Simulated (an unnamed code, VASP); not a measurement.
**WO3 (Pbcm): VASP beside the unnamed code**

One calculation is typed for both programs; each brings its own data sets. How far apart do they land? The two relaxations start from unlike cells of this crystal (the structure described is the unnamed code's start), so only their ends are compared.

Method: plane waves, with VASP 6.6.1 beside it; PBEsol, in the unnamed code.

**1. Set-up**

Symmetry: Pbcm, No. 57, orthorhombic system. The conventional cell has a = 3.884 Å, b = 7.735 Å, c = 7.697 Å, α = 90.00°, β = 90.00°, γ = 90.00°. Nearest to W lie 6 O at 1.85 to 2.03 Å. Nearest to O lie 2 W at 1.87 to 2.00 Å. Nearest to O lie 2 W at 1.85 to 2.03 Å. Nearest to O lie 2 W at 1.93 Å. Farther neighbours and most contacts between anions are not listed.

**2. VASP: relaxation of cell and atoms, PBEsol**

The relaxed volume is the usual yardstick between codes: in a stiff, nearly cubic crystal its relative difference is about their pressure difference at one cell divided by the bulk modulus.

Lines of VASP's logs that name or quote its potential files are left out.

Contents of INCAR:

```
SYSTEM = WO3
PREC = Accurate
ENCUT = 600
EDIFF = 1E-07
NELM = 120
ISMEAR = -1
SIGMA = 0.01
LREAL = .FALSE.
ALGO = Normal
GGA = PS
NBANDS = 64
LASPH = .TRUE.
LORBIT = 11
LWAVE = .FALSE.
LCHARG = .FALSE.
ISIF = 3
IBRION = 2
NSW = 80
EDIFFG = -0.005
GGA_COMPAT = .FALSE.
NELMIN = 4
EFERMI = MIDGAP
KPAR = 4
```

Contents of POSCAR:

```
WO3
1.0
    3.8794414710      0.0000000000      0.0000000000
    0.0000000000      7.6618727455      0.0000000000
    0.0000000000      0.0000000000      7.5070150811
W O
4 12
Direct
    0.9465567801      0.9739327435      0.7499999350
    0.0534432199      0.4739327435      0.7499999350
    0.9465567801      0.5260672565      0.2499999350
    0.0534432199      0.0260672565      0.2499999350
    0.9947242669      0.7596792685      0.2499999350
    0.5119172382      0.0112087438      0.2499999350
    0.0000000000      0.0000000000      0.4999999350
    0.0052757331      0.2596792685      0.2499999350
    0.5119172382      0.4887912562      0.7499999350
    0.0000000000      0.0000000000      0.9999999350
    0.0052757331      0.2403207315      0.7499999350
    0.4880827618      0.9887912562      0.7499999350
    0.9947242669      0.7403207315      0.7499999350
    0.0000000000      0.5000000000      0.4999999350
    0.4880827618      0.5112087438      0.2499999350
    0.0000000000      0.5000000000      0.9999999350
```

Contents of KPOINTS:

```
Automatic mesh
0
Gamma
7 4 4
0 0 0
```

The projector-augmented-wave data sets are W and O (PBE family, release 64).

Started as:

```bash
> mpirun -np 4 vasp_std
```

Numbers of over 12 decimals in the logs are rounded to 6 here.

Log:

```text
[banner, memory and clock lines left out]
running    4 mpi-ranks, on    1 nodes
 distrk:  each k-point on    1 cores,    4 groups
 distr:  one band on    1 cores,    1 groups

 POSCAR found type information on POSCAR W O
 POSCAR found :  2 types and      16 ions
|                                                                             |
|               ----> ADVICE to this user running VASP <----                  |
|                                                                             |
|     You enforced a specific xc type in the INCAR file but a different       |
|     [... a line on the potential file left out ...]
|     I HOPE YOU KNOW WHAT YOU ARE DOING!                                     |
|                                                                             |

 LDA part: xc-table for (Slater+PW92), standard interpolation
 POSCAR, INCAR and KPOINTS ok, starting setup
 FFT: planning ... GRIDC
 FFT: planning ... GRID_SOFT
 FFT: planning ... GRID
 WAVECAR not read
 entering main loop
       N       E                     dE             d eps       ncg     rms          rms(c)
DAV:   1     0.689606068099E+03    0.68961E+03   -0.53290E+04  4608   0.156E+03
DAV:   2    -0.122967908316E+03   -0.81257E+03   -0.77647E+03  5960   0.381E+02
DAV:   3    -0.185099593697E+03   -0.62132E+02   -0.61451E+02  5472   0.106E+02
DAV:   4    -0.186245580978E+03   -0.11460E+01   -0.11420E+01  5600   0.162E+01
DAV:   5    -0.186274075515E+03   -0.28495E-01   -0.28476E-01  5504   0.225E+00    0.108E+02
DAV:   6    -0.154059132206E+03    0.32215E+02   -0.15047E+02  5456   0.481E+01    0.318E+01
DAV:   7    -0.152726570395E+03    0.13326E+01   -0.18817E+01  5416   0.205E+01    0.295E+01
DAV:   8    -0.152009064562E+03    0.71751E+00   -0.26020E+00  6224   0.850E+00    0.749E+00
DAV:   9    -0.151886912469E+03    0.12215E+00   -0.25432E-01  5968   0.304E+00    0.530E-01
DAV:  10    -0.151883918965E+03    0.29935E-02   -0.30101E-02  5384   0.710E-01    0.255E-01
DAV:  11    -0.151883769523E+03    0.14944E-03   -0.46316E-03  5464   0.292E-01    0.507E-02
DAV:  12    -0.151883900021E+03   -0.13050E-03   -0.18050E-04  5640   0.713E-02    0.383E-02
DAV:  13    -0.151883969786E+03   -0.69766E-04   -0.46605E-05  5416   0.258E-02    0.282E-02
DAV:  14    -0.151883994899E+03   -0.25112E-04   -0.26843E-05  5968   0.227E-02    0.491E-03
DAV:  15    -0.151883997494E+03   -0.25960E-05   -0.27454E-06  5608   0.725E-03    0.752E-03
DAV:  16    -0.151883997408E+03    0.86023E-07   -0.79987E-07  5720   0.472E-03
   1 F= -.15188400E+03 E0= -.15188400E+03  d E =-.151884E+03
[...]
2 F= -.15188398E+03 E0= -.15188398E+03  d E =0.175474E-04
[...]
3 F= -.15188400E+03 E0= -.15188400E+03  d E =-.746637E-05
[...]
4 F= -.15188401E+03 E0= -.15188401E+03  d E =-.782344E-05
 curvature:  -0.19 expect dE=-0.219E-05 dE for cont linesearch -0.366E-08
 trial: gam= 0.22268 g(F)=  0.997E-05 g(S)=  0.141E-05 ort = 0.945E-06 (trialstep = 0.875E+00)
 search vector abs. value=  0.141E-04
 bond charge predicted
       N       E                     dE             d eps       ncg     rms          rms(c)
DAV:   1    -0.151884008383E+03   -0.31663E-05   -0.25697E-03  4688   0.219E-01    0.115E-02
DAV:   2    -0.151884012503E+03   -0.41200E-05   -0.50842E-05  5280   0.319E-02    0.948E-03
DAV:   3    -0.151884012189E+03    0.31456E-06   -0.10075E-06  5928   0.449E-03    0.639E-03
DAV:   4    -0.151884011987E+03    0.20185E-06   -0.58972E-07  5088   0.402E-03    0.212E-03
DAV:   5    -0.151884011981E+03    0.63883E-08   -0.12793E-07  3016   0.204E-03
   5 F= -.15188401E+03 E0= -.15188401E+03  d E =-.674869E-05
 trial-energy change:   -0.000007  1 .order   -0.000007   -0.000010   -0.000003
 step:   1.2779(harm=  1.2779)  dis= 0.00035  next Energy=  -151.884013 (dE=-0.741E-05)
 reached required accuracy - stopping structural energy minimisation
```

Hardware: 4 MPI ranks of Intel Xeon 6975P-C (Granite Rapids), shared host.

OUTCAR, selected parts (step 2):

```text
ion  position               nearest neighbor table
   1  0.947  0.974  0.750-  12 1.78  13 1.80   7 1.90  10 1.90  11 2.05  12 2.10
   2  0.053  0.474  0.750-   9 1.78  11 1.80  14 1.90  16 1.90  13 2.05   9 2.10
   3  0.947  0.526  0.250-  15 1.78   5 1.80  14 1.90  16 1.90   8 2.05  15 2.10
   4  0.053  0.026  0.250-   6 1.78   8 1.80   7 1.90  10 1.90   5 2.05   6 2.10
   5  0.995  0.760  0.250-   3 1.80   4 2.05
   6  0.512  0.011  0.250-   4 1.78   4 2.10
   7  0.000  0.000  0.500-   1 1.90   4 1.90
   8  0.005  0.260  0.250-   4 1.80   3 2.05
   9  0.512  0.489  0.750-   2 1.78   2 2.10
  10  0.000  0.000  1.000-   1 1.90   4 1.90
  11  0.005  0.240  0.750-   2 1.80   1 2.05
  12  0.488  0.989  0.750-   1 1.78   1 2.10
  13  0.995  0.740  0.750-   1 1.80   2 2.05
  14  0.000  0.500  0.500-   2 1.90   3 1.90
  15  0.488  0.511  0.250-   3 1.78   3 2.10
  16  0.000  0.500  1.000-   2 1.90   3 1.90

  LATTYP: Found a simple orthorhombic cell.
 ALAT       =     3.8794414710
 B/A-ratio  =     1.9350762570
 C/A-ratio  =     1.9749937724

 Subroutine GETGRP returns: Found  8 space group operations
 (whereof  2 operations were pure point group operations)

The static configuration has the point symmetry S_2 .
 The point group associated with its full space group is D_2h.

 Found     36 irreducible k-points:

   k-points           NKPTS =     36   k-points in BZ     NKDIM =     36   number of bands    NBANDS=     64

   dimension x,y,z NGX =    32 NGY =   64 NGZ =   60
   dimension x,y,z NGXF=    64 NGYF=  128 NGZF=  120

   ENCUT  =  600.0 eV  44.10 Ry    6.64 a.u.   7.75 15.30 14.99*2*pi/ulx,y,z

   NELECT =      96.0000    total number of electrons

 k-points in reciprocal lattice and weights: Automatic mesh
   0.00000000  0.00000000  0.00000000       0.009
   0.14285714  0.00000000  0.00000000       0.018
   0.28571429  0.00000000  0.00000000       0.018
   0.42857143  0.00000000  0.00000000       0.018
   0.00000000  0.25000000  0.00000000       0.018
   0.14285714  0.25000000  0.00000000       0.036
   0.28571429  0.25000000  0.00000000       0.036
   0.42857143  0.25000000  0.00000000       0.036
   0.00000000  0.50000000  0.00000000       0.009
[...]
0.28571429  0.50000000  0.50000000       0.018
   0.42857143  0.50000000  0.50000000       0.018

 average (electrostatic) potential at core
       1 -45.7884       2 -45.7884       3 -45.7884       4 -45.7884       5 -73.8953
       6 -73.9390       7 -73.7600       8 -73.8953       9 -73.9390      10 -73.7600
      11 -73.8953      12 -73.9390      13 -73.8953      14 -73.7600      15 -73.9390
      16 -73.7600

 E-fermi :   0.9150

 k-point     1 :       0.0000    0.0000    0.0000
  band No.  band energies     occupation
    ...
     44      -0.9151      2.00000
     45      -0.7268      2.00000
     46      -0.7071      2.00000
     47      -0.6398      2.00000
     48       0.4085      2.00000
     49       1.4138      0.00000
     50       1.5897      0.00000
     51       1.7286      0.00000
     52       2.0429      0.00000
     53       2.1999      0.00000
    ...

 k-point     2 :       0.1429    0.0000    0.0000
  band No.  band energies     occupation
    ...
     44      -0.8160      2.00000
     45      -0.7938      2.00000
     46      -0.7612      2.00000
     47      -0.6585      2.00000
     48       0.4097      2.00000
     49       1.4477      0.00000
     50       2.2183      0.00000
     51       2.2987      0.00000
     52       2.4211      0.00000
     53       2.5497      0.00000
    ...

 k-point     3 :       0.2857    0.0000    0.0000
  band No.  band energies     occupation
    ...
     44      -0.2290      2.00000
     45      -0.2271      2.00000
     46      -0.1619      2.00000
     47      -0.1504      2.00000
     48       0.4131      2.00000
     49       1.4620      0.00000
     50       3.3716      0.00000
     51       3.4114      0.00000
     52       3.4430      0.00000
     53       3.5291      0.00000
    ...

  Total        0.0143858      0.0102634     -0.0403265      0.0000000      0.0000000      0.0000000
  in kB        0.1032719      0.0736783     -0.2894939      0.0000000      0.0000000      0.0000000
  external PRESSURE =      -0.0375146 kB  Pullay stress =       0.0000000 kB

  energy-cutoff  :      600.00
  volume of cell :      223.18
      direct lattice vectors                 reciprocal lattice vectors
     3.879497340  0.000000000 -0.000000000     0.257765353  0.000000000  0.000000000
     0.000000000  7.662429059  0.000000000     0.000000000  0.130506918  0.000000000
    -0.000000000  0.000000000  7.507919174     0.000000000  0.000000000  0.133192697

 POSITION                                       TOTAL-FORCE (eV/Angst)
 -----------------------------------------------------------------------------------
      3.67198      7.46265      5.63094         0.001111      0.001998      0.000000
      0.20752      3.63143      5.63094        -0.001111      0.001998      0.000000
      3.67198      4.03100      1.87698         0.001111     -0.001998      0.000000
      0.20752      0.19978      1.87698        -0.001111     -0.001998      0.000000
      3.85871      5.82091      1.87698        -0.003317      0.000614      0.000000
      1.98606      0.08562      1.87698         0.002974     -0.003310      0.000000
      3.87950      7.66243      3.75396        -0.000000     -0.000000      0.000000
      0.02079      1.98969      1.87698         0.003317      0.000614      0.000000
      1.98606      3.74559      5.63094         0.002974      0.003310      0.000000
      3.87950      7.66243      7.50792        -0.000000     -0.000000      0.000000
      0.02079      1.84152      5.63094         0.003317     -0.000614      0.000000
      1.89344      7.57680      5.63094        -0.002974      0.003310      0.000000
      3.85871      5.67274      5.63094        -0.003317     -0.000614      0.000000
      3.87950      3.83121      3.75396        -0.000000     -0.000000      0.000000
      1.89344      3.91684      1.87698        -0.002974     -0.003310      0.000000
      3.87950      3.83121      7.50792        -0.000000     -0.000000      0.000000
 -----------------------------------------------------------------------------------
    total drift:                               -0.000000     -0.000000      0.003604

  FREE ENERGIE OF THE ION-ELECTRON SYSTEM (eV)
  ---------------------------------------------------
  free  energy   TOTEN  =      -151.8840119806 eV

  energy  without entropy=     -151.8840119806  energy(sigma->0) =     -151.88401198

 reached required accuracy - stopping structural energy minimisation

 total charge
# of ion       s       p       d       tot
------------------------------------------
    1        0.719   1.105   4.225   6.049
    2        0.719   1.105   4.225   6.049
    3        0.719   1.105   4.225   6.049
    4        0.719   1.105   4.225   6.049
    5        1.563   3.478   0.000   5.041
    6        1.565   3.467   0.000   5.033
    7        1.559   3.499   0.000   5.058
    8        1.563   3.478   0.000   5.041
    9        1.565   3.467   0.000   5.033
   10        1.559   3.499   0.000   5.058
   11        1.563   3.478   0.000   5.041
   12        1.565   3.467   0.000   5.033
   13        1.563   3.478   0.000   5.041
   14        1.559   3.499   0.000   5.058
   15        1.565   3.467   0.000   5.033
   16        1.559   3.499   0.000   5.058
--------------------------------------------------
tot         21.625  46.198  16.900  84.723

[... 3 further parts left out ...]
```

This run has no spin polarisation, so a moment on W, if there is one, isn't seen. The run keeps the 8 symmetry operations of its start, so it cannot find a distortion of lower symmetry.

(Part 1 of 2 ends here.)

[Lines on the potential files, build, host, timing and source positions are cut from VASP's logs without a mark.]

[Logs are printed without paths, hosts, clocks, repeated set-up lines and the standing remarks that a program may print on its own settings, such as how far it seeks lower states.]

[Hosts, paths, dates, database ids (printed as entryN), source tags and the programs' standing remarks are cut or masked in the printed files.]

[VASP runs that did not converge can be left out without a line of their own.]
